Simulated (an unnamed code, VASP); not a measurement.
# SrFe2As2: VASP beside the unnamed code, part 2 of 2

Aim: how closely do two programs agree when they are given the same cell, functional and k mesh? The cell is taken from a series of runs on this material, whose earlier steps may have relaxed, scaled, displaced or heated it; both programs get it as it stands.

VASP 6.6.1 and the unnamed code.

So far. Step 2 (unnamed code: single point, PBEsol): The run ends at a pressure of -5.69 GPa, with forces up to 1.1 eV/Å.

## 3. VASP: single point, PBEsol

Level of this step: PBEsol, spin-polarised from an antiferromagnetic start; plane waves and PAW (Sr_sv, As, Fe) (VASP).

The same cell, functional, mesh and smearing now go to VASP, with its own data sets and cutoff.

Lines of VASP's logs that name or quote its potential files are left out.

INCAR

```
SYSTEM = SrFe2As2
PREC = Accurate
ENCUT = 400
EDIFF = 1E-06
NELM = 100
ISMEAR = 1
SIGMA = 0.1
LREAL = .FALSE.
ALGO = Normal
GGA = PS
NBANDS = 26
ISPIN = 2
MAGMOM = -0 -0 -0 1.69 -1.69
LASPH = .TRUE.
LMAXMIX = 4
LORBIT = 11
LWAVE = .FALSE.
LCHARG = .FALSE.
KPAR = 2
ISIF = 2
```

POSCAR

```
SrFe2As2
1.0
    0.0000000000      2.7891500000      6.1482500000
    2.7587500000      0.0000000000      6.1482500000
    2.7587500000      2.7891500000      0.0000000000
Sr As Fe
1 2 2
Direct
    0.0000000000      0.0000000000      0.0000000000
    0.6388000000      0.6388000000      0.3612000000
    0.3612000000      0.3612000000      0.6388000000
    0.2500000000      0.2500000000      0.2500000000
    0.7500000000      0.7500000000      0.7500000000
```

KPOINTS

```
Automatic mesh
0
Gamma
8 8 8
0 0 0
```

PAW data sets: Sr_sv, As and Fe (PBE family, release 64).

The run is started by

```bash
mpirun -np 2 vasp_std
```

Numbers of over 12 decimals in the logs are rounded to 6 here.

Log:

```text
[banner, memory and clock lines left out]
running    2 mpi-ranks, on    1 nodes
 distrk:  each k-point on    1 cores,    2 groups
 distr:  one band on    1 cores,    1 groups

 POSCAR found type information on POSCAR SrAsFe
 POSCAR found :  3 types and       5 ions
|                                                                             |
|               ----> ADVICE to this user running VASP <----                  |
|                                                                             |
|     You enforced a specific xc type in the INCAR file but a different       |
|     [... a line on the potential file left out ...]
|     I HOPE YOU KNOW WHAT YOU ARE DOING!                                     |
|                                                                             |

 LDA part: xc-table for (Slater+PW92), standard interpolation
 POSCAR, INCAR and KPOINTS ok, starting setup
 FFT: planning ... GRIDC
 FFT: planning ... GRID_SOFT
 FFT: planning ... GRID
 WAVECAR not read
 entering main loop
       N       E                     dE             d eps       ncg     rms          rms(c)
DAV:   1     0.240479153958E+03    0.24048E+03   -0.13118E+04  9880   0.113E+03
DAV:   2    -0.151692666592E+02   -0.25565E+03   -0.24486E+03  9894   0.301E+02
DAV:   3    -0.350945804305E+02   -0.19925E+02   -0.19238E+02 12994   0.911E+01
DAV:   4    -0.361193048916E+02   -0.10247E+01   -0.10154E+01 16530   0.198E+01
DAV:   5    -0.361555141006E+02   -0.36209E-01   -0.36163E-01 14500   0.287E+00    0.275E+01
DAV:   6    -0.484316587560E+02   -0.12276E+02   -0.92507E+01 14358   0.117E+02    0.421E+01
DAV:   7    -0.322999566525E+02    0.16132E+02   -0.54385E+01 12884   0.100E+02    0.779E+00
DAV:   8    -0.327642513930E+02   -0.46429E+00   -0.56327E+00 12288   0.111E+01    0.741E+00
DAV:   9    -0.325712830239E+02    0.19297E+00   -0.65963E-01 17090   0.866E+00    0.327E+00
DAV:  10    -0.325739515317E+02   -0.26685E-02   -0.80154E-02 15462   0.269E+00    0.168E+00
DAV:  11    -0.325843662499E+02   -0.10415E-01   -0.51234E-02 15628   0.275E+00    0.972E-01
DAV:  12    -0.325855256655E+02   -0.11594E-02   -0.13182E-02 15606   0.132E+00    0.449E-01
DAV:  13    -0.325868624939E+02   -0.13368E-02   -0.29283E-03 16862   0.660E-01    0.450E-01
DAV:  14    -0.325872939059E+02   -0.43141E-03   -0.14825E-03 15406   0.514E-01    0.301E-01
DAV:  15    -0.325874351805E+02   -0.14127E-03   -0.41147E-03 14846   0.885E-01    0.693E-02
DAV:  16    -0.325874711489E+02   -0.35968E-04   -0.62290E-04 15712   0.240E-01    0.170E-02
DAV:  17    -0.325874734845E+02   -0.23356E-05   -0.20589E-05 15282   0.483E-02    0.906E-03
DAV:  18    -0.325874734506E+02    0.33902E-07   -0.25689E-06  6334   0.198E-02
   1 F= -.32587473E+02 E0= -.32588844E+02  d E =0.411186E-02  mag=    -0.0000
```

OUTCAR, selected parts (step 3):

```text
ion  position               nearest neighbor table
   1  0.000  0.000  0.000-   2 3.24   2 3.24   3 3.24   3 3.24   3 3.27   2 3.27   2 3.27   3 3.27
                             4 3.65   5 3.65   5 3.65   4 3.65   5 3.65   4 3.65   5 3.65   4 3.65
   2  0.639  0.639  0.361-   4 2.39   4 2.39   5 2.39   5 2.39   1 3.24   1 3.24   1 3.27   1 3.27

  LATTYP: Found a face centered orthorhombic cell.
 ALAT       =     5.5175000000
 B/A-ratio  =     1.0110194835
 C/A-ratio  =     2.2286361577

 Subroutine GETGRP returns: Found  8 space group operations
 (whereof  8 operations were pure point group operations)

The static configuration has the point symmetry D_2h.

 Found     95 irreducible k-points:

   k-points           NKPTS =     95   k-points in BZ     NKDIM =     95   number of bands    NBANDS=     26

   dimension x,y,z NGX =    48 NGY =   48 NGZ =   28
   dimension x,y,z NGXF=    96 NGYF=   96 NGZF=   56

   ENCUT  =  400.0 eV  29.40 Ry    5.42 a.u.  11.01 10.99  6.40*2*pi/ulx,y,z

   NELECT =      36.0000    total number of electrons

 k-points in reciprocal lattice and weights: Automatic mesh
   0.00000000  0.00000000  0.00000000       0.002
   0.12500000  0.00000000  0.00000000       0.016
   0.25000000  0.00000000  0.00000000       0.016
   0.37500000 -0.00000000  0.00000000       0.016
   0.50000000  0.00000000  0.00000000       0.008
   0.12500000  0.12500000  0.00000000       0.004
   0.25000000  0.12500000  0.00000000       0.016
   0.37500000  0.12500000  0.00000000       0.016
   0.50000000  0.12500000  0.00000000       0.016
[...]
-0.12500000  0.37500000  0.50000000       0.004
   0.00000000  0.50000000  0.50000000       0.002

 average (electrostatic) potential at core
       1 -36.3455       2 -49.2803       3 -49.2803       4 -43.9434       5 -43.9434

 E-fermi :   4.9568

 spin component 1
 k-point     1 :       0.0000    0.0000    0.0000
  band No.  band energies     occupation
    ...
     14       3.3403      1.00000
     15       4.6088      1.00000
     16       4.7901      1.02002
     17       4.7937      1.02163
     18       4.8118      1.02979
     19       5.6343     -0.00000
     20       5.6489     -0.00000
     21       7.2171      0.00000
     22       7.2398      0.00000
     23       7.3211      0.00000
    ...

 k-point     2 :       0.1250    0.0000    0.0000
  band No.  band energies     occupation
    ...
     14       3.3729      1.00000
     15       4.3938      1.00000
     16       4.6344      1.00003
     17       4.6983      1.00078
     18       4.8458      1.03311
     19       5.5680     -0.00000
     20       5.7034     -0.00000
     21       6.8811     -0.00000
     22       7.0030      0.00000
     23       7.5154      0.00000
    ...

 k-point     3 :       0.2500    0.0000    0.0000
  band No.  band energies     occupation
    ...
     14       3.3706      1.00000
     15       3.9854      1.00000
     16       4.4372      1.00000
     17       4.4560      1.00000
     18       4.8461      1.03296
     19       5.3255     -0.00000
     20       5.9020     -0.00000
     21       6.6448     -0.00000
     22       7.0208      0.00000
     23       7.5321      0.00000
    ...

 k-point     4 :       0.3750   -0.0000    0.0000
  band No.  band energies     occupation
    ...
     14       3.2911      1.00000
     15       3.6768      1.00000
     16       4.0950      1.00000
     17       4.2744      1.00000
     18       4.7632      1.00977
     19       5.3195     -0.00000
     20       5.9602     -0.00000
     21       6.5168     -0.00000
     22       6.7153     -0.00000
     23       7.9141      0.00000
    ...

 k-point     5 :       0.5000    0.0000    0.0000
  band No.  band energies     occupation
    ...
     14       3.4720      1.00000
     15       3.4824      1.00000
     16       3.8290      1.00000
     17       4.2285      1.00000
     18       4.7007      1.00088
     19       5.4936     -0.00000
     20       5.8968     -0.00000
     21       6.1040     -0.00000
     22       6.9784      0.00000
     23       7.7793      0.00000
    ...

 k-point     6 :       0.1250    0.1250    0.0000
  band No.  band energies     occupation
    ...
     14       3.3480      1.00000
     15       4.5248      1.00000
     16       4.8063      1.02744
     17       4.8096      1.02888
     18       4.8112      1.02954
     19       5.6344     -0.00000
     20       5.7738     -0.00000
     21       6.9484     -0.00000
     22       7.2317      0.00000
     23       7.2439      0.00000
    ...

  Total       -2.5877434     -3.2529491     -3.9524978     -0.0000000      0.0000000      0.0000000
  in kB      -43.8193629    -55.0835755    -66.9293320     -0.0000000      0.0000000      0.0000000
  external PRESSURE =     -55.2774235 kB  Pullay stress =       0.0000000 kB

  energy-cutoff  :      400.00
  volume of cell :       94.62
      direct lattice vectors                 reciprocal lattice vectors
     0.000000000  2.789150000  6.148250000    -0.181241504  0.179266085  0.081323954
     2.758750000  0.000000000  6.148250000     0.181241504 -0.179266085  0.081323954
     2.758750000  2.789150000  0.000000000     0.181241504  0.179266085 -0.081323954

 POSITION                                       TOTAL-FORCE (eV/Angst)
 -----------------------------------------------------------------------------------
      0.00000      0.00000      0.00000        -0.000000     -0.000000      0.000000
      2.75875      2.78915      7.85500        -0.000000     -0.000000      1.062046
      2.75875      2.78915      4.44150        -0.000000     -0.000000     -1.062046
      1.37938      1.39457      3.07412         0.000000     -0.000000      0.000000
      4.13813      4.18372      9.22237        -0.000000      0.000000      0.000000
 -----------------------------------------------------------------------------------
    total drift:                                0.000000     -0.000000      0.000000

  FREE ENERGIE OF THE ION-ELECTRON SYSTEM (eV)
  ---------------------------------------------------
  free  energy   TOTEN  =       -32.5874734506 eV

  energy  without entropy=      -32.5915853133  energy(sigma->0) =      -32.58884407

 total charge
# of ion       s       p       d       tot
------------------------------------------
    1        2.007   5.734   0.233   7.974
    2        1.210   1.581   0.063   2.854
    3        1.210   1.581   0.063   2.854
    4        0.389   0.460   6.365   7.215
    5        0.389   0.460   6.365   7.215
--------------------------------------------------
tot          5.205   9.815  13.090  28.110

 magnetization (x)
# of ion       s       p       d       tot
------------------------------------------
    1        0.000   0.000   0.000   0.000
    2        0.000   0.000   0.000   0.000
    3        0.000   0.000   0.000   0.000
    4        0.021   0.035   1.672   1.728
    5       -0.021  -0.035  -1.672  -1.728
--------------------------------------------------
tot          0.000   0.000  -0.000  -0.000

[... 1 further part left out ...]
```

The run ends at a pressure of -5.53 GPa, with forces up to 1.1 eV/Å.

## 4. Side by side

Known differences besides the potentials themselves: VASP starts from the moments at which the unnamed code ended; the data sets hold 72 valence electrons in the unnamed code (default PAW (the set named soft_2) files) and 36 in VASP; the cutoff is 420 eV in the unnamed code and 400 eV in VASP; the unnamed code makes its cores anew for this functional, VASP keeps those of its PBE data sets; site moments are counted in spheres of each program's own size. Total energies have different zeros and are not compared.

The two programs side by side:

```tsv
quantity	unnamed code	VASP	difference
pressure (GPa)	-5.69	-5.53	-0.16
moment on Fe4 (μB)	1.69	1.73	-0.03
moment on Fe5 (μB)	-1.69	-1.73	+0.03
```

Forces (eV/Å; atoms numbered as in POSCAR):

```tsv
atom	unnamed code x, y, z	VASP x, y, z
Sr1	0.000, 0.000, 0.000	0.000, 0.000, 0.000
As2	0.000, 0.000, 1.071	0.000, 0.000, 1.062
As3	0.000, 0.000, -1.071	0.000, 0.000, -1.062
Fe4	0.000, 0.000, 0.000	0.000, 0.000, 0.000
Fe5	0.000, 0.000, 0.000	0.000, 0.000, 0.000
```

The forces differ by 3.3 meV/Å r.m.s., which is 0.8 % of the r.m.s. force of 0.39 eV/Å (both taken over all components).

## 5. Further runs

Further runs change the set-up of one program: the unnamed code's method, potentials or start, or VASP's data sets, cutoff or form of LDA. The table gives the unnamed code less VASP for each quantity, since a change that brings one quantity closer may part another. Site moments also change with the sphere that a data set brings.

```tsv
run	r.m.s. force difference (meV/Å)	pressure (GPa)	moment on Fe4 (μB)	moment on Fe5 (μB)
as above	3.3	-0.16	-0.034	0.034
VASP with the data sets Sr_sv_GW, As_GW and Fe_sv_GW and a cutoff of 630 eV	4.9	0.42	-0.0010	0.0010
```

## 6. Summary of results

```json
{"r.m.s. force difference (single point, PBEsol)": "0.85 % of the r.m.s. force"}
```

**Reading.** The r.m.s. force difference is 0.85 % of the r.m.s. force (single point, PBEsol), within the 3 % picked in this series as the mark of a large difference. Single point, PBEsol, VASP with the data sets Sr_sv_GW, As_GW and Fe_sv_GW and a cutoff of 630 eV: r.m.s. force difference goes from 3.3 to 4.9 meV/Å; the difference in pressure goes from -0.16 to 0.42 GPa; the difference in moment on Fe4 goes from -0.034 to -0.0010 μB; the difference in moment on Fe5 goes from 0.034 to 0.0010 μB. How closely two codes agree says nothing of how well the functional describes the real material.

[Lines on the potential files, build, host, timing and source positions are cut from VASP's logs without a mark.]

[Logs are printed without paths, hosts, clocks, repeated set-up lines and the standing remarks that a program may print on its own settings, such as how far it seeks lower states.]

[Hosts, paths, dates, database ids (printed as entryN), source tags and the programs' standing remarks are cut or masked in the printed files.]
